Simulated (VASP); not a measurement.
# Sc8Pt7 (a cell with a defect) in VASP: notebook, part 2 of 2

VASP 6.6.1. Earlier steps stand in the parts before.

## 4. Single point, PBE

Input file INCAR:

```
ALGO     = Fast           # electronic algorithm
EDIFF    = 1E-6           # SCF threshold, eV
ENCUT    = 520            # plane-wave cutoff, eV
GGA      = PE             # functional
ISIF     = 2              # what is computed and relaxed
ISMEAR   = 1              # smearing method
LASPH    = True           # aspherical terms in the spheres
LCHARG   = True           # write CHGCAR
LELF     = True           # ELF
LREAL    = Auto         
LVHAR    = True         
LWAVE    = False          # write WAVECAR
NBANDS   = 92             # bands
NELM     = 100            # most SCF steps
PREC     = Accurate       # precision mode
SIGMA    = 0.15           # smearing width, eV
```

Input file KPOINTS:

```
k-points
0
Gamma
  2 2 2
```

Input file POSCAR:

```
Sc8Pt7
1.0
    6.5570800000      0.0000000000      0.0000000000
    0.0000000000      6.5570800000      0.0000000000
    0.0000000000      0.0000000000      6.5570800000
Pt Sc
7 8
Direct
   -0.0148046081     -0.0009867197      0.0032509898
    0.0133236136      0.0223245713      0.5114849903
    0.0168706192      0.4883655530     -0.0060441538
   -0.0097956712      0.5137170814      0.4886325926
    0.5022177555     -0.4653216066      0.0004723139
    0.5050580441     -0.0009969377      0.4836068799
    0.4955609814      0.4883336790      0.5149964618
    0.2486855430      0.2597134700      0.2563121084
    0.2499036156      0.2573689813      0.7481693071
    0.2447963118      0.7526796989      0.2541643536
    0.2439974806      0.7503028787      0.7422744575
    0.7547293917      0.2593843601      0.2529966082
    0.7580192708      0.2597332959      0.7469501668
    0.7532400093      0.7532871339      0.2515282717
    0.7558338468      0.7526998298      0.7430801515
```

Potentials or basis: VASP PAW PBE potentials, release 64 (Pt, Sc_sv).

Started as:

```console
cat potpaw_PBE.64/Pt/POTCAR potpaw_PBE.64/Sc_sv/POTCAR > POTCAR
mpirun -np 1 vasp_std > vasp.out
```

OUTCAR:

```text
EDIFF = 1E-6
   ENCUT = 520
   GGA = PE
   ISIF = 2
   ISMEAR = 1
   LASPH = True
   LREAL = Auto
   NELM = 100
   PREC = Accurate

 ion  position               nearest neighbor table
   1  0.985  0.999  0.003-  14 2.75  15 2.79  12 2.81  13 2.82  10 2.87  11 2.91   8 2.94   9 2.95
                             3 3.22   2 3.23   2 3.34   3 3.36
   2  0.013  0.022  0.511-   9 2.68   8 2.76  13 2.76  11 2.79  12 2.86  10 2.88  15 2.88  14 2.99
                             4 3.23   6 3.23   1 3.23   1 3.34   6 3.34   4 3.34
[... 995 lines left out ...]
  volume of cell :      281.92
      direct lattice vectors                 reciprocal lattice vectors
     6.557080000  0.000000000  0.000000000     0.152506909  0.000000000  0.000000000
     0.000000000  6.557080000  0.000000000     0.000000000  0.152506909  0.000000000
     0.000000000  0.000000000  6.557080000     0.000000000  0.000000000  0.152506909

 POSITION                                       TOTAL-FORCE (eV/Angst)
 -----------------------------------------------------------------------------------
      6.46001      6.55061      0.02132         0.022250      0.006843     -0.008155
      0.08736      0.14638      3.35385        -0.008728     -0.038198     -0.013711
      0.11062      3.20225      6.51745        -0.030578      0.032441      0.024118
      6.49285      3.36848      3.20400        -0.009559      0.062276     -0.012580
      3.29308      3.50593      0.00310         0.012037     -0.202421      0.013796
      3.31171      6.55054      3.17105        -0.008201      0.006509      0.020606
      3.24943      3.20204      3.37687         0.025853      0.029902     -0.028243
      1.63065      1.70296      1.68066         0.052015     -0.006600     -0.044979
      1.63864      1.68759      4.90581         0.061539     -0.029641      0.063279
      1.60515      4.93538      1.66658         0.071402      0.037447     -0.080443
      1.59991      4.91980      4.86715         0.080747      0.017864      0.083203
      4.94882      1.70080      1.65892        -0.063543      0.007518     -0.063264
      4.97039      1.70309      4.89781        -0.046051     -0.006572      0.051812
      4.93906      4.93936      1.64929        -0.077879      0.044844     -0.077298
      4.95606      4.93551      4.87244        -0.081301      0.037788      0.071860
 -----------------------------------------------------------------------------------
    total drift:                                0.005684      0.006369     -0.007531

  FREE ENERGIE OF THE ION-ELECTRON SYSTEM (eV)
  ---------------------------------------------------
  free  energy   TOTEN  =      -109.8230057858 eV

  energy  without entropy=     -109.8211943893  energy(sigma->0) =     -109.82240199
```

stdout:

```text
POSCAR found type information on POSCAR PtSc
 POSCAR found :  2 types and      15 ions
 scaLAPACK will be used
 LDA part: xc-table for (Slater+PW92), standard interpolation
 POSCAR, INCAR and KPOINTS ok, starting setup
 FFT: planning ... GRIDC
 FFT: planning ... GRID_SOFT
 FFT: planning ... GRID
 WAVECAR not read
 entering main loop
```

It took 5.8 min on 1 thread of AMD EPYC 9R45 (Zen 5), shared host; peak memory 0.4 GiB.

What came out:

```yaml
Free_energy: -109.8230 eV
Pressure: 3.6 GPa
Largest_force: 0.203 eV/Å
Band_gap_on_the_k_mesh: none (metal or under the smearing width)
```

Forces on the atoms (eV/Å):
```
Pt   0.022  0.007 -0.008
Pt  -0.009 -0.038 -0.014
Pt  -0.031  0.032  0.024
Pt  -0.010  0.062 -0.013
Pt   0.012 -0.202  0.014
Pt  -0.008  0.007  0.021
Pt   0.026  0.030 -0.028
Sc   0.052 -0.007 -0.045
Sc   0.062 -0.030  0.063
Sc   0.071  0.037 -0.080
Sc   0.081  0.018  0.083
Sc  -0.064  0.008 -0.063
Sc  -0.046 -0.007  0.052
Sc  -0.078  0.045 -0.077
Sc  -0.081  0.038  0.072
```

Levels at points of the mesh, in eV from the Fermi level:
```tsv
k point	band 77	band 78	band 79	band 80	band 81	band 82
(0.00, 0.00, 0.00)	-0.39	-0.34	-0.34	0.44	0.52	0.60
(0.50, 0.00, 0.00)	-0.44	-0.26	-0.21	-0.20	-0.04	0.25
(0.00, 0.50, 0.00)	-0.48	-0.29	-0.19	-0.19	-0.03	0.23
(0.00, 0.00, 0.50)	-0.44	-0.26	-0.21	-0.20	-0.04	0.25
(0.50, 0.50, 0.00)	-0.62	-0.60	-0.02	0.49	1.15	1.24
(0.00, 0.50, 0.50)	-0.62	-0.60	-0.02	0.49	1.15	1.24
(0.50, 0.00, 0.50)	-0.56	-0.55	-0.01	0.47	1.20	1.22
(0.50, 0.50, 0.50)	0.56	1.54	1.57	1.58	1.61	1.61
```

Caveat: the k mesh is coarse (spacing up to 0.48 Å⁻¹), so the values aren't converged. The run has no spin-orbit coupling, so splittings on Pt are missing.

## 5. Single point, PBE

Input file INCAR:

```
  ALGO = Fast
  EDIFF = 1E-7
  ENCUT = 520
  GGA = PE
  ISIF = 2
  ISMEAR = 1
  LASPH = T
  LCHARG = F
  LREAL = Auto
  LWAVE = F
  NBANDS = 92
  NELM = 60
  PREC = Accurate
  SIGMA = 0.15
```

KPOINTS is that of step 4.

Input file POSCAR:

```
Sc8Pt7
1.0
    6.5570800000      0.0000000000      0.0000000000
    0.0000000000      6.5570800000      0.0000000000
    0.0000000000      0.0000000000      6.5570800000
Pt Sc
7 8
Direct
    0.0184794146      0.0039570968     -0.0040229797
   -0.0145044746     -0.0063101258      0.4836526320
   -0.0145084397      0.5163133590      0.0062668139
    0.0152031087      0.4866103509      0.5134529394
    0.4978156435     -0.5167057593     -0.0039993412
    0.4977959702      0.0040310626      0.5166493317
    0.5081090973      0.5162537288      0.4836352462
    0.2483308119      0.2534312529      0.2540887102
    0.2512961562      0.2504945799      0.7495087752
    0.2429110214      0.7457810489      0.2541896698
    0.2483674135      0.7459221178      0.7465136921
    0.7560176176      0.2588917628      0.2542004978
    0.7559030849      0.2534399458      0.7465554790
    0.7520083635      0.7497869478      0.2501671476
    0.7559900138      0.7458004173      0.7410572999
```

Potentials or basis: VASP PAW PBE potentials, release 64 (Pt, Sc_sv).

Started as:

```console
cat potpaw_PBE.64/Pt/POTCAR potpaw_PBE.64/Sc_sv/POTCAR > POTCAR
mpirun -np 1 vasp_std > vasp.out
```

OUTCAR:

```text
EDIFF = 1E-7
   ENCUT = 520
   GGA = PE
   ISIF = 2
   ISMEAR = 1
   LASPH = T
   LREAL = Auto
   NELM = 60
   PREC = Accurate

 ion  position               nearest neighbor table
   1  0.018  0.004  0.996-   9 2.75  11 2.79   8 2.79  10 2.81  13 2.88  14 2.93  15 2.94  12 2.94
                             3 3.21   2 3.21   2 3.37   3 3.37
   2  0.985  0.994  0.484-  14 2.69  12 2.75  10 2.78  15 2.78   8 2.85  13 2.85  11 2.93   9 2.99
                             1 3.21   6 3.21   4 3.24   4 3.34   6 3.37   1 3.37
   3  0.985  0.516  0.006-  14 2.69  15 2.75  10 2.78  12 2.78  13 2.85  11 2.85   8 2.93   9 2.98
                             1 3.21   5 3.21   4 3.24   4 3.34   5 3.37   1 3.37
   4  0.015  0.487  0.513-   9 2.68  11 2.75  13 2.75   8 2.75  15 2.83  10 2.83  12 2.83  14 2.99
                             3 3.24   7 3.24   2 3.24   2 3.34   7 3.34   3 3.34
   5  0.498  0.483  0.996-   9 2.75  13 2.79   8 2.79  12 2.81  11 2.88  14 2.93  10 2.94  15 2.94
                             7 3.21   3 3.21   3 3.37   7 3.37
   6  0.498  0.004  0.517-   9 2.75  11 2.79  13 2.79  15 2.81   8 2.88  14 2.93  12 2.94  10 2.94
                             2 3.21   7 3.21   7 3.37   2 3.37
   7  0.508  0.516  0.484-  14 2.69  10 2.75  12 2.78  15 2.79   8 2.85  11 2.85  13 2.93   9 2.99
                             5 3.21   6 3.21   4 3.24   4 3.34   6 3.37   5 3.37
[... 978 lines left out ...]
  Total        6.2662285      6.2716202      6.2785427      0.1263763      0.1231747     -0.1256248
  in kB       35.6110976     35.6417391     35.6810795      0.7181991      0.7000042     -0.7139280
  external PRESSURE =      35.6446387 kB  Pullay stress =       0.0000000 kB

 VOLUME and BASIS-vectors are now :
 -----------------------------------------------------------------------------
  energy-cutoff  :      520.00
  volume of cell :      281.92
      direct lattice vectors                 reciprocal lattice vectors
     6.557080000  0.000000000  0.000000000     0.152506909  0.000000000  0.000000000
     0.000000000  6.557080000  0.000000000     0.000000000  0.152506909  0.000000000
     0.000000000  0.000000000  6.557080000     0.000000000  0.000000000  0.152506909

 POSITION                                       TOTAL-FORCE (eV/Angst)
 -----------------------------------------------------------------------------------
      0.12117      0.02595      6.53070        -0.007483      0.000710     -0.000494
      6.46197      6.51570      3.17135         0.016638      0.004357      0.016991
      6.46195      3.38551      0.04109         0.016772     -0.016462     -0.004568
      0.09969      3.19074      3.36675        -0.025650      0.024698     -0.026672
      3.26422      3.16900      6.53086        -0.001487      0.007126     -0.001687
      3.26409      0.02643      3.38771        -0.000661      0.001555     -0.005926
      3.33171      3.38512      3.17124        -0.006033     -0.015981      0.017171
      1.62833      1.66177      1.66608         0.034699     -0.033805     -0.025741
      1.64777      1.64251      4.91459         0.030267     -0.028392      0.028811
      1.59279      4.89015      1.66674         0.031990      0.032099     -0.033137
      1.62856      4.89107      4.89495         0.034838      0.024384      0.035380
      4.95727      1.69757      1.66681        -0.031701     -0.031463     -0.033011
      4.95652      1.66183      4.89522        -0.026581     -0.034620      0.034610
      4.93098      4.91641      1.64037        -0.034029      0.034174     -0.034033
      4.95709      4.89027      4.85917        -0.031581      0.031621      0.032305
 -----------------------------------------------------------------------------------
    total drift:                                0.006416     -0.004693      0.003304

  FREE ENERGIE OF THE ION-ELECTRON SYSTEM (eV)
  ---------------------------------------------------
  free  energy   TOTEN  =      -109.8366593499 eV

  energy  without entropy=     -109.8365239796  energy(sigma->0) =     -109.83661423
```

OSZICAR:

```text
N       E                     dE             d eps       ncg     rms          rms(c)
DAV:   1     0.294214673923E+04    0.29421E+04   -0.69300E+04  1496   0.184E+03
DAV:   2     0.352554400932E+03   -0.25896E+04   -0.25539E+04  1816   0.720E+02
DAV:   3    -0.668066044306E+02   -0.41936E+03   -0.39355E+03  2472   0.305E+02
[... 23 lines left out ...]
RMM:  27    -0.109836658718E+03   -0.46282E-06   -0.46550E-06  1189   0.232E-03    0.510E-04
RMM:  28    -0.109836658941E+03   -0.22346E-06   -0.29039E-06  1179   0.162E-03    0.377E-04
RMM:  29    -0.109836659146E+03   -0.20503E-06   -0.19058E-06  1174   0.162E-03    0.544E-04
RMM:  30    -0.109836659275E+03   -0.12826E-06   -0.11951E-06  1088   0.102E-03    0.628E-04
RMM:  31    -0.109836659350E+03   -0.75193E-07   -0.78266E-07  1072   0.102E-03
   1 F= -.10983666E+03 E0= -.10983661E+03  d E =-.135370E-03
```

It took 6.7 min on 1 thread of AMD EPYC 9R45 (Zen 5), shared host; peak memory 0.4 GiB.

Results:

| Item | Value |
| --- | --- |
| Free energy | -109.8367 eV |
| Pressure | 3.6 GPa |
| Largest force | 0.059 eV/Å |
| Band gap on the k mesh | none (metal or under the smearing width) |

Forces on the atoms (eV/Å):
```
Pt  -0.007  0.001  0.000
Pt   0.017  0.004  0.017
Pt   0.017 -0.016 -0.005
Pt  -0.026  0.025 -0.027
Pt  -0.001  0.007 -0.002
Pt  -0.001  0.002 -0.006
Pt  -0.006 -0.016  0.017
Sc   0.035 -0.034 -0.026
Sc   0.030 -0.028  0.029
Sc   0.032  0.032 -0.033
Sc   0.035  0.024  0.035
Sc  -0.032 -0.031 -0.033
Sc  -0.027 -0.035  0.035
Sc  -0.034  0.034 -0.034
Sc  -0.032  0.032  0.032
```

Stress tensor (GPa, compression positive):
```
 3.56  0.07 -0.07
 0.07  3.56  0.07
-0.07  0.07  3.57
```

Caveat: the k mesh is coarse (spacing up to 0.48 Å⁻¹), so the values aren't converged.
